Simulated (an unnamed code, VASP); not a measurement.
# YBRh3: VASP beside the unnamed code

Wanted: the spread between two codes on one cell, functional and k mesh. The cell is taken from a series of runs on this material, whose earlier steps may have relaxed, scaled, displaced or heated it; both programs get it as it stands.

Method: plane waves, with VASP 6.6.1 beside it; PBEsol, in the unnamed code.

## Step 1: The structure

The structure is cubic, space group Pm-3m (No. 221). The conventional cell has a = 4.149 Å, b = 4.149 Å, c = 4.149 Å, α = 90.00°, β = 90.00°, γ = 90.00°. Nearest to Y lie 12 Rh at 2.93 Å and 8 B at 3.59 Å. Nearest to B lie 6 Rh at 2.07 Å and 8 Y at 3.59 Å. Rh has 2 B at 2.07 Å and 8 Rh at 2.93 Å and 4 Y at 2.93 Å nearest. Farther neighbours are not listed.

## Step 2: unnamed code: zone-centre phonons, PBEsol

The unnamed code runs on its PAW soft_1 files.

Second derivatives magnify differences that forces hide, and they need a tight electronic threshold.

input.yaml reads:

```yaml
crystal:
  lattice:
    - [4.1494386865, 0.0, 0.0]
    - [0.0, 4.1494386865, 0.0]
    - [0.0, 0.0, 4.1494386865]
  atoms:
    - { symbol: "Y", position: [0.0, 0.0, 0.0] }
    - { symbol: B, position: [0.5, 0.5, 0.5] }
    - { symbol: Rh, position: [0.0, 0.5, 0.5] }
    - { symbol: Rh, position: [0.5, 0.0, 0.5] }
    - { symbol: Rh, position: [0.5, 0.5, 0.0] }
kpoints:
  mp_grid: { grid: [8, 8, 8] }
hamiltonian:
  xc: pbesol
  pseudopotentials: { kind: paw, paw: { folder: soft_1 }, xc_functional: pbe }
scf:
  occupations: { method: methfessel_paxton, width: 0.2 }
output:
  eigenvalues: true
phonons:
  method: dfpt
```

On the command line:

```console
$ dft run input.yaml --threads 4 --pin off --max-ram 10240MiB --backend cpu --events-out ev --progress --plain --runs-dir out
```

Numbers of over 12 decimals in the logs are rounded to 6 here.

The log of the run:

```text
zone centre: on kpoints.mp_grid the ground state, and the responses unless they are solved on pairs of k-points, stand on 125 of the mesh's 512 k-points, reduced under 8 symmetry operations, with k and −k counted as one. Each operation leaves every solved displacement unchanged or reverses it
Engine: dft, aarch64-unknown-linux-gnu
Pseudopotentials: kind: paw
Pseudopotential: Y, paw, valence charge 11, recommended cutoff 420 eV (normal), soft_1/Y.paw
Pseudopotential: B, paw, valence charge 3, recommended cutoff 420 eV (normal), soft_1/B.paw
Pseudopotential: Rh, paw, valence charge 17, recommended cutoff 420 eV (normal), soft_1/Rh.paw
Functional definition: PBEsol
  exchange = pbesol_x
  correlation = pbesol_c
Crystal: 5 atoms, lattice volume = 71.444 Å³
Basis set: ecut = 420 eV, 1365 PW (Γ), exchange–correlation on 60×60×60 points (8 copies of the dense FFT grid, shifted against one another)
Bands: 39, of which v1, the nominal top of the filled ones, is band 33 counted from 1 (32 counted from 0)
Symmetry: 48 space group operations
k-points: 125 of 512 (irreducible under 8 space group operations)
Non-local potential: Y, projectors of the file, l = 0: 3, l = 1: 2, l = 2: 2, l = 3: 1
Non-local potential: B, projectors of the file, l = 0: 2, l = 1: 2, l = 2: 1
Non-local potential: Rh, projectors of the file, l = 0: 3, l = 1: 2, l = 2: 2, l = 3: 1
PAW form: soft (Blöchl's): semilocal exchange-correlation on the pseudo side does not see the compensation charge
PAW frozen core: Y, regenerated for the run's functional, and the local potential with it (the file was generated under x = pbe(κ = 0.804, μ = 0.219515), c = pbe(β = 0.066725))
PAW frozen core: B, regenerated for the run's functional, and the local potential with it (the file was generated under x = pbe(κ = 0.804, μ = 0.219515), c = pbe(β = 0.066725))
PAW frozen core: Rh, regenerated for the run's functional, and the local potential with it (the file was generated under x = pbe(κ = 0.804, μ = 0.219515), c = pbe(β = 0.066725))
PAW one-centre angular grid: Y, 590 points (default); XC on 64 Gauss nodes
PAW one-centre angular grid: B, 110 points (default); XC on 64 Gauss nodes
PAW one-centre angular grid: Rh, 590 points (default); XC on 64 Gauss nodes
Initial density: superposition of atomic densities (chi_scale 0.1, normalization cell, long waves kept (reshape's long-wave potential 0.00 eV rms))
Initial wavefunctions: pseudopotential atomic-orbital guess
Functional: x = pbesol(κ = 0.804, μ = 0.123457), c = pbesol(β = 0.046)
SCF iter   1: F=—  HF=-22975.547390 eV  |F-HF|=—  |Δ(HF+E_count)|=         —  Δρ=2.03e-1  dr2=4.34e1  ethr=3.10e-3  ⟨swp⟩=4.9  Hψ=15510  notcnv=0
preconditioner: auto → Kerker (q_TF=auto, 2.686 Å⁻¹)  [metal: Δε(μ)=0.108 eV  Ē_g=8.675 eV  σ=0.200 eV  W_gap=0.42  n_scr=26 (ndim 8)  ℏωp=27.4 eV  f_vac=0.000  D(μ)=2.64/eV (n_scr^D=18)]
SCF iter   2: F=—  HF=-22969.523138 eV  |F-HF|=—  |Δ(HF+E_count)|=    6.02e0  S|Δr|=    0.00e0  Δρ=8.50e-2  dr2=8.57e0  ethr=3.10e-3  ⟨swp⟩=2.5  Hψ=10432  notcnv=0  defer=24
SCF iter   3: F=—  HF=-22968.161606 eV  |F-HF|=—  |Δ(HF+E_count)|=    1.36e0  S|Δr|=    0.00e0  Δρ=1.79e-2  dr2=4.32e-1  ethr=3.10e-3  ⟨swp⟩=2.2  Hψ=8430  notcnv=0  defer=135
SCF iter   4: F=—  HF=-22968.041961 eV  |F-HF|=—  |Δ(HF+E_count)|=   1.20e-1  S|Δr|=    0.00e0  Δρ=5.26e-3  dr2=3.23e-2  ethr=6.64e-4  ⟨swp⟩=2.2  Hψ=8047  notcnv=0  defer=152
SCF iter   5: F=—  HF=-22968.036444 eV  |F-HF|=—  |Δ(HF+E_count)|=   5.52e-3  S|Δr|=    0.00e0  Δρ=1.76e-3  dr2=3.90e-3  ethr=4.97e-5  ⟨swp⟩=2.0  Hψ=6098  notcnv=0  defer=152
SCF iter   6: F=—  HF=-22968.035117 eV  |F-HF|=—  |Δ(HF+E_count)|=   1.33e-3  S|Δr|=    0.00e0  Δρ=3.68e-4  dr2=1.10e-4  ethr=6.00e-6  ⟨swp⟩=2.0  Hψ=7008  notcnv=0  defer=152
SCF iter   7: F=—  HF=-22968.035088 eV  |F-HF|=—  |Δ(HF+E_count)|=   2.86e-5  S|Δr|=    0.00e0  Δρ=5.10e-5  dr2=1.10e-6  ethr=1.69e-7  ⟨swp⟩=2.0  Hψ=7273  notcnv=0  defer=152
SCF iter   8: F=—  HF=-22968.035091 eV  |F-HF|=—  |Δ(HF+E_count)|=   3.22e-6  S|Δr|=    0.00e0  Δρ=1.05e-5  dr2=6.41e-8  ethr=1.69e-9  ⟨swp⟩=2.5  Hψ=8248  notcnv=0  defer=144
SCF iter   9: F=—  HF=-22968.035091 eV  |F-HF|=—  |Δ(HF+E_count)|=   2.35e-8  S|Δr|=    0.00e0  Δρ=2.66e-6  dr2=4.74e-9  ethr=9.86e-11  ⟨swp⟩=2.3  Hψ=7384  notcnv=0  defer=144
SCF iter  10: F=—  HF=-22968.035091 eV  |F-HF|=—  |Δ(HF+E_count)|=  7.13e-10  S|Δr|=    0.00e0  Δρ=5.09e-7  dr2=1.94e-10  ethr=7.30e-12  ⟨swp⟩=2.3  Hψ=7551  notcnv=0  defer=144
SCF iter  11: F=—  HF=-22968.035091 eV  |F-HF|=—  |Δ(HF+E_count)|=  4.73e-11  S|Δr|=    0.00e0  Δρ=1.11e-7  dr2=1.07e-11  ethr=1.00e-12  ⟨swp⟩=1.4  Hψ=4828  notcnv=0  defer=144
SCF iter  12: F=-22968.035091 eV  HF=-22968.035091 eV  |F-HF|=0.00e0  |Δ(HF+E_count)|=  7.28e-12  S|Δr|=    0.00e0  Δρ=2.55e-8  dr2=3.71e-13  ethr=1.00e-12  ⟨swp⟩=10.4  Hψ=20946  notcnv=0
SCF 1 converged in 12 iterations: F = -22968.035091 eV  dr2 = 3.71e-13
  greatest PAW one-centre occupation: 0.999 electrons in one spin orbital (limit 2), on the Rh atom at site 4 (counted from 0), in its partial waves of l = 0
DFPT response loops at Γ: preconditioner auto → Kerker (q_TF=auto, 2.686 Å⁻¹) (partly filled bands, converged f_vac=0.000); β = 1.00, the filter's whole step (`scf.mixing.beta` (0.50) is not read by the response loops under this deck's `scf.mixing.preconditioner`; to damp them name `kerker` or `kerker_dos`, under which they read `scf.mixing.beta`, and type it under 1.00, their step now; both keys bind the ground state too); Broyden in place of MSR1
SCF converged after 12 iterations
Stability not checked: this state was not tested for a lower state beside it, because cold or Methfessel-Paxton smearing, or corrected tetrahedra, fill the levels in a way that the test cannot read (fill_not_monotonic; see scf.lower_state_search)
Free energy (F): -22968.035091 eV
Harris-Foulkes:  -22968.035091 eV  (|F-HF|=0.00e0)
Internal energy: -22968.025611 eV  (E = F + TS)
E sigma→0 (E₀):  -22968.032721 eV
Entropy (-TS):   -0.009480 eV (-1.896 meV/atom)
Fermi energy:    17.806869 eV
--- Per-component energies (eV) ---
  E_band       = -451.321364
  E_kinetic    = 1984.182627
  E_local      = -5902.249902  (includes V_loc(G=0)·N_el)
  E_nonlocal   = 940.133045
  E_hartree    = 2222.883334
  E_xc         = -814.966429
  E_vxc        = -1005.692543  (∫ρ·V_xc dr)
  E_paw        = -13461.206534  (= ΣΔE_a)
  E_vpaw       = -913.461551  (= ΣTr[D̂ρ^β])
  E_aug_tail   = 0.000302  (compensation charges beyond the density's cutoff)
  E_ewald      = -7937.794139
  E_core_change = 0.992086  (= ΣΔE_core)
  E_smearing   = -0.009480  (= −TS)
  E_closure    = -0.000000  (closes the sum)
  Σ components = -22968.035091   (vs F -22968.035091, Δ=0.00e0)
--- Band table (eV; the first three rows and the last of 125) ---
  k-point 0: bands = [... 29 lower, 17.1163, 17.1163, 18.1061, 18.1105, 18.1105, 18.1105, 21.6554, 21.6554, ... 2 higher]
  k-point 1: bands = [... 29 lower, 16.6724, 17.4399, 17.9908, 18.1108, 18.6019, 18.6019, 21.5853, 21.8664, ... 2 higher]
  k-point 2: bands = [... 29 lower, 16.5439, 17.2216, 17.6628, 18.1116, 19.2738, 19.2738, 21.4030, 22.2106, ... 2 higher]
  k-point 124: bands = [... 29 lower, 17.9409, 17.9409, 17.9409, 19.3677, 19.3677, 19.3677, 20.0924, 20.0924, ... 2 higher]
--- Phonons (Γ-DFPT): 4 representative perturbations + reference, on 125 of 512 k-points (Σ response iterations 14) ---
  k mesh reduced under 8 symmetry operations, with k and −k counted as one. Each operation leaves every solved displacement unchanged or reverses it
  ASR residual: 1.513e-5 → 0.000e0 eV/Å²; symmetrization residual: 7.746e-6 eV/Å²
  ASR residual per site (eV/Å²): 1.51e-5 1.82e-6 9.78e-6 9.78e-6 9.78e-6
  Γ frequencies (cm⁻¹): 0.00 0.00 0.00 114.57 114.57 114.57 151.63 151.63 151.63 182.11 182.11 182.11 539.13 539.13 539.13
  non-analytic LO–TO correction: not included (Born effective charges unavailable; polar crystals: no LO–TO splitting at Γ)
```

The job ended after 56 s (4 threads of Arm Neoverse V1, shared host; peak memory 1.3 GiB).

The column dr2 measures how far the density is from self-consistency, as an energy; F and HF (Harris–Foulkes) agree once it is small.

## Step 3: VASP: zone-centre phonons, PBEsol

The same cell, functional, mesh and smearing now go to VASP, with its own data sets.

Lines of VASP's logs that name or quote its potential files are left out.

INCAR reads:

```
SYSTEM = YBRh3
PREC = Accurate
ENCUT = 500
EDIFF = 1E-08
NELM = 120
ISMEAR = 1
SIGMA = 0.2
LREAL = .FALSE.
ALGO = Normal
GGA = PS
NBANDS = 36
LASPH = .TRUE.
LORBIT = 11
LWAVE = .FALSE.
LCHARG = .FALSE.
ISIF = 2
IBRION = 8
GGA_COMPAT = .FALSE.
KPAR = 2
```

POSCAR reads:

```
YBRh3
1.0
    4.1494386865      0.0000000000      0.0000000000
    0.0000000000      4.1494386865      0.0000000000
    0.0000000000      0.0000000000      4.1494386865
Y B Rh
1 1 3
Direct
    0.0000000000      0.0000000000      0.0000000000
    0.5000000000      0.5000000000      0.5000000000
    0.0000000000      0.5000000000      0.5000000000
    0.5000000000      0.0000000000      0.5000000000
    0.5000000000      0.5000000000      0.0000000000
```

KPOINTS reads:

```
Automatic mesh
0
Gamma
8 8 8
0 0 0
```

The projector-augmented-wave data sets are Y_sv, B and Rh_pv (PBE family, release 64).

On the command line:

```console
$ mpirun -np 2 vasp_std
```

The log of the run:

```text
[banner, memory and clock lines left out]
running    2 mpi-ranks, on    1 nodes
 distrk:  each k-point on    1 cores,    2 groups
 distr:  one band on    1 cores,    1 groups

 POSCAR found type information on POSCAR Y B Rh
 POSCAR found :  3 types and       5 ions
|                                                                             |
|               ----> ADVICE to this user running VASP <----                  |
|                                                                             |
|     You enforced a specific xc type in the INCAR file but a different       |
|     [... a line on the potential file left out ...]
|     I HOPE YOU KNOW WHAT YOU ARE DOING!                                     |
|                                                                             |

 LDA part: xc-table for (Slater+PW92), standard interpolation
 POSCAR, INCAR and KPOINTS ok, starting setup
 FFT: planning ... GRIDC
 FFT: planning ... GRID_SOFT
 FFT: planning ... GRID
 WAVECAR not read
 entering main loop
       N       E                     dE             d eps       ncg     rms          rms(c)
DAV:   1     0.631779805893E+03    0.63178E+03   -0.34686E+04  2520   0.173E+03
DAV:   2    -0.178647903098E+02   -0.64964E+03   -0.63596E+03  2636   0.525E+02
DAV:   3    -0.444517286952E+02   -0.26587E+02   -0.26018E+02  3176   0.100E+02
DAV:   4    -0.453660569018E+02   -0.91433E+00   -0.91216E+00  3488   0.146E+01
DAV:   5    -0.453794503887E+02   -0.13393E-01   -0.13391E-01  3008   0.170E+00    0.468E+01
DAV:   6    -0.426141409832E+02    0.27653E+01   -0.17320E+01  2732   0.255E+01    0.183E+01
DAV:   7    -0.423347094464E+02    0.27943E+00   -0.42418E+00  2932   0.123E+01    0.178E+01
DAV:   8    -0.421807852628E+02    0.15392E+00   -0.90219E-01  3124   0.571E+00    0.454E+00
DAV:   9    -0.421803115893E+02    0.47367E-03   -0.40193E-02  3032   0.985E-01    0.660E-01
DAV:  10    -0.421787090121E+02    0.16026E-02   -0.74389E-03  2988   0.488E-01    0.223E-01
DAV:  11    -0.421787321973E+02   -0.23185E-04   -0.13467E-03  3448   0.190E-01    0.198E-01
DAV:  12    -0.421787009456E+02    0.31252E-04   -0.18147E-04  2732   0.797E-02    0.375E-02
DAV:  13    -0.421787016834E+02   -0.73777E-06   -0.10547E-05  3384   0.146E-02    0.541E-03
DAV:  14    -0.421787018178E+02   -0.13434E-06   -0.99766E-07  2812   0.670E-03    0.116E-03
DAV:  15    -0.421787017137E+02    0.10406E-06   -0.66527E-08  2620   0.140E-03    0.797E-04
DAV:  16    -0.421787016928E+02    0.20869E-07   -0.68978E-09  1872   0.455E-04    0.251E-04
DAV:  17    -0.421787016989E+02   -0.60363E-08   -0.12643E-09  1516   0.201E-04
   1 F= -.42178702E+02 E0= -.42175534E+02  d E =-.950405E-02
 Linear response reoptimize wavefunctions to high precision
DAV:   1    -0.421787016944E+02    0.44765E-08   -0.42022E-10  1532   0.879E-05
DAV:   2    -0.421787016944E+02   -0.52751E-10   -0.13810E-10  1472   0.424E-05
 Linear response DOF=           4
 Linear response progress:
  Degree of freedom:   1/  4
       N       E                     dE             d eps       ncg     rms          rms(c)
RMM:   1    -0.296687834959E+00   -0.29669E+00    0.42526E+00  6370   0.757E+00
RMM:   2    -0.280869896483E+00    0.15818E-01   -0.14698E-01  8077   0.121E+00    0.296E-01
RMM:   3    -0.282659775207E+00   -0.17899E-02   -0.11479E-02  8712   0.318E-01    0.218E-01
RMM:   4    -0.283460785063E+00   -0.80101E-03   -0.27273E-03  9462   0.143E-01    0.353E-02
RMM:   5    -0.283404366539E+00    0.56419E-04   -0.45462E-04 10210   0.544E-02    0.298E-02
RMM:   6    -0.283206250769E+00    0.19812E-03   -0.64504E-05 10565   0.238E-02    0.116E-02
RMM:   7    -0.283185382069E+00    0.20869E-04   -0.22654E-05 10025   0.131E-02    0.466E-03
RMM:   8    -0.283180345390E+00    0.50367E-05   -0.97247E-06 10089   0.783E-03    0.187E-03
RMM:   9    -0.283165669380E+00    0.14676E-04   -0.17690E-05 11799   0.425E-03    0.424E-04
RMM:  10    -0.283168282156E+00   -0.26128E-05   -0.16962E-05 11097   0.258E-03    0.371E-04
RMM:  11    -0.283169283178E+00   -0.10010E-05   -0.15615E-05 11553   0.183E-03    0.307E-04
RMM:  12    -0.283169866790E+00   -0.58361E-06   -0.13445E-05 12016   0.139E-03    0.224E-04
RMM:  13    -0.283174724775E+00   -0.48580E-05   -0.10789E-05 11033   0.116E-03    0.101E-04
RMM:  14    -0.283174367370E+00    0.35741E-06   -0.86209E-06 10973   0.921E-04    0.101E-04
RMM:  15    -0.283174916262E+00   -0.54889E-06   -0.72514E-06 12219   0.757E-04    0.120E-04
RMM:  16    -0.283174070591E+00    0.84567E-06   -0.61022E-06 10767   0.647E-04    0.289E-04
RMM:  17    -0.283175122022E+00   -0.10514E-05   -0.52882E-06 10959   0.558E-04    0.249E-04
RMM:  18    -0.283175599013E+00   -0.47699E-06   -0.43347E-06 11684   0.475E-04    0.257E-04
RMM:  19    -0.283175654197E+00   -0.55184E-07   -0.36473E-06 12116   0.409E-04    0.299E-04
 first order change of Fermi-energy  -0.34706E-03
 force on displaced ion       1 direction 1 :  -7.727  -0.000  -0.000
 Linear response progress:
  Degree of freedom:   2/  4
       N       E                     dE             d eps       ncg     rms          rms(c)
RMM:   1    -0.475617759012E-01   -0.47562E-01    0.36675E-02  9155   0.148E+00
RMM:   2    -0.443751393634E-01    0.31866E-02   -0.49023E-03  8465   0.231E-01    0.129E-01
RMM:   3    -0.442347277630E-01    0.14041E-03   -0.15967E-03  8133   0.147E-01    0.589E-02
RMM:   4    -0.445458633831E-01   -0.31114E-03   -0.57171E-04  8870   0.785E-02    0.141E-02
RMM:   5    -0.445821636878E-01   -0.36300E-04   -0.44455E-05  8598   0.301E-02    0.652E-03
RMM:   6    -0.446021848794E-01   -0.20021E-04   -0.13678E-05  9414   0.115E-02    0.440E-03
RMM:   7    -0.446211161067E-01   -0.18931E-04   -0.50554E-07  9173   0.589E-03    0.150E-03
RMM:   8    -0.446122725075E-01    0.88436E-05   -0.87558E-07  9675   0.334E-03    0.389E-04
RMM:   9    -0.446126346280E-01   -0.36212E-06   -0.20219E-07 10211   0.112E-03    0.156E-04
RMM:  10    -0.446121607194E-01    0.47391E-06   -0.13597E-07 10244   0.399E-04    0.512E-05
RMM:  11    -0.446124036342E-01   -0.24291E-06   -0.15329E-07 10562   0.197E-04    0.286E-05
RMM:  12    -0.446124291649E-01   -0.25531E-07   -0.29792E-08 10986   0.990E-05    0.753E-06
RMM:  13    -0.446124237992E-01    0.53657E-08   -0.34473E-08 10979   0.545E-05    0.501E-06
 first order change of Fermi-energy  -0.12445E-03
 force on displaced ion       2 direction 1 : -10.346   0.000  -0.000
 Linear response progress:
  Degree of freedom:   3/  4
       N       E                     dE             d eps       ncg     rms          rms(c)
RMM:   1    -0.428896326899E+00   -0.42890E+00    0.23638E+01  6129   0.540E+01
RMM:   2    -0.560422762440E+00   -0.13153E+00   -0.15853E-01  7733   0.225E+00    0.176E-01
RMM:   3    -0.560802946200E+00   -0.38018E-03   -0.82525E-03  8996   0.398E-01    0.956E-02
RMM:   4    -0.560934355336E+00   -0.13141E-03   -0.11265E-03  9429   0.136E-01    0.283E-02
RMM:   5    -0.560907283432E+00    0.27072E-04   -0.17945E-04  9908   0.417E-02    0.121E-02
RMM:   6    -0.560880263644E+00    0.27020E-04   -0.45341E-05  9512   0.195E-02    0.935E-03
RMM:   7    -0.560861323064E+00    0.18941E-04   -0.88586E-06  9253   0.120E-02    0.221E-03
RMM:   8    -0.560850660932E+00    0.10662E-04   -0.52027E-06 10920   0.525E-03    0.604E-04
RMM:   9    -0.560851431289E+00   -0.77036E-06   -0.49006E-07 10478   0.222E-03    0.360E-04
RMM:  10    -0.560852301012E+00   -0.86972E-06   -0.27186E-06 10900   0.130E-03    0.204E-04
RMM:  11    -0.560853985990E+00   -0.16850E-05   -0.20608E-06 10191   0.881E-04    0.432E-05
RMM:  12    -0.560854427336E+00   -0.44135E-06   -0.15400E-06 11241   0.605E-04    0.282E-05
RMM:  13    -0.560854566386E+00   -0.13905E-06   -0.12501E-06 11143   0.447E-04    0.134E-05
RMM:  14    -0.560854672142E+00   -0.10576E-06   -0.91754E-07 10751   0.354E-04    0.149E-05
[...]
RMM:  19    -0.560855091809E+00   -0.66763E-07   -0.31869E-07 10223   0.164E-04    0.846E-07
RMM:  20    -0.560855098983E+00   -0.71735E-08   -0.23045E-07 10123   0.145E-04    0.148E-06
RMM:  21    -0.560855139048E+00   -0.40065E-07   -0.17565E-07 10078   0.135E-04    0.483E-07
RMM:  22    -0.560855144395E+00   -0.53464E-08   -0.14666E-07  9166   0.124E-04    0.702E-07
RMM:  23    -0.560855144310E+00    0.84580E-10   -0.20840E-07  6286   0.116E-04    0.834E-07
RMM:  24    -0.560855126949E+00    0.17361E-07   -0.91661E-08  8277   0.111E-04    0.242E-06
RMM:  25    -0.560855124557E+00    0.23922E-08   -0.10945E-07  6658   0.106E-04    0.291E-06
RMM:  26    -0.560855131184E+00   -0.66267E-08   -0.81531E-08  6336   0.102E-04    0.280E-06
 first order change of Fermi-energy   0.11238E-02
 force on displaced ion       3 direction 1 : -18.281   0.000  -0.000
 Linear response progress:
  Degree of freedom:   4/  4
       N       E                     dE             d eps       ncg     rms          rms(c)
RMM:   1    -0.392419373351E+00   -0.39242E+00    0.27442E+01 10165   0.551E+01
RMM:   2    -0.526583164156E+00   -0.13416E+00   -0.16548E-01 13136   0.232E+00    0.232E-01
RMM:   3    -0.526602845013E+00   -0.19681E-04   -0.97229E-03 15620   0.420E-01    0.144E-01
RMM:   4    -0.526648912977E+00   -0.46068E-04   -0.12964E-03 16782   0.141E-01    0.489E-02
RMM:   5    -0.526639886455E+00    0.90265E-05   -0.22060E-04 17382   0.501E-02    0.119E-02
RMM:   6    -0.526617702860E+00    0.22184E-04   -0.43102E-05 16760   0.209E-02    0.722E-03
RMM:   7    -0.526611032181E+00    0.66707E-05   -0.25934E-05 16364   0.118E-02    0.317E-03
RMM:   8    -0.526597660576E+00    0.13372E-04   -0.83899E-06 17944   0.616E-03    0.120E-03
RMM:   9    -0.526595068376E+00    0.25922E-05   -0.38926E-06 17580   0.321E-03    0.419E-04
RMM:  10    -0.526595066305E+00    0.20716E-08   -0.17301E-06 18409   0.188E-03    0.268E-04
RMM:  11    -0.526595430190E+00   -0.36389E-06   -0.13035E-06 18189   0.119E-03    0.134E-04
RMM:  12    -0.526596329143E+00   -0.89895E-06   -0.13509E-06 18574   0.826E-04    0.762E-05
RMM:  13    -0.526596950012E+00   -0.62087E-06   -0.74636E-07 17844   0.613E-04    0.320E-05
RMM:  14    -0.526597127294E+00   -0.17728E-06   -0.73884E-07 18623   0.466E-04    0.148E-05
RMM:  15    -0.526597151972E+00   -0.24678E-07   -0.42539E-07 18950   0.363E-04    0.371E-06
RMM:  16    -0.526597155990E+00   -0.40179E-08   -0.34463E-07 19721   0.291E-04    0.109E-05
RMM:  17    -0.526597165831E+00   -0.98413E-08   -0.26345E-07 18532   0.241E-04    0.173E-05
RMM:  18    -0.526597127781E+00    0.38050E-07   -0.20357E-07 17291   0.211E-04    0.438E-05
RMM:  19    -0.526597168145E+00   -0.40364E-07   -0.15121E-07 17095   0.183E-04    0.384E-05
RMM:  20    -0.526597166963E+00    0.11820E-08   -0.13598E-07 16383   0.158E-04    0.449E-05
RMM:  21    -0.526597235481E+00   -0.68518E-07   -0.12146E-07 19968   0.151E-04    0.277E-05
RMM:  22    -0.526597233867E+00    0.16144E-08   -0.74964E-08 16402   0.129E-04    0.321E-05
 first order change of Fermi-energy  -0.21873E-03
 force on displaced ion       3 direction 2 :   0.000  -7.004   0.000
 Linear response finished
```

(Continued in part 2 of 2.)

[Lines on the potential files, build, host, timing and source positions are cut from VASP's logs without a mark.]

[Logs are printed without paths, hosts, clocks, repeated set-up lines and the standing remarks that a program may print on its own settings, such as how far it seeks lower states.]

[Hosts, paths, dates, database ids (printed as entryN), source tags and the programs' standing remarks are cut or masked in the printed files.]

[VASP runs that did not converge can be left out without a line of their own.]
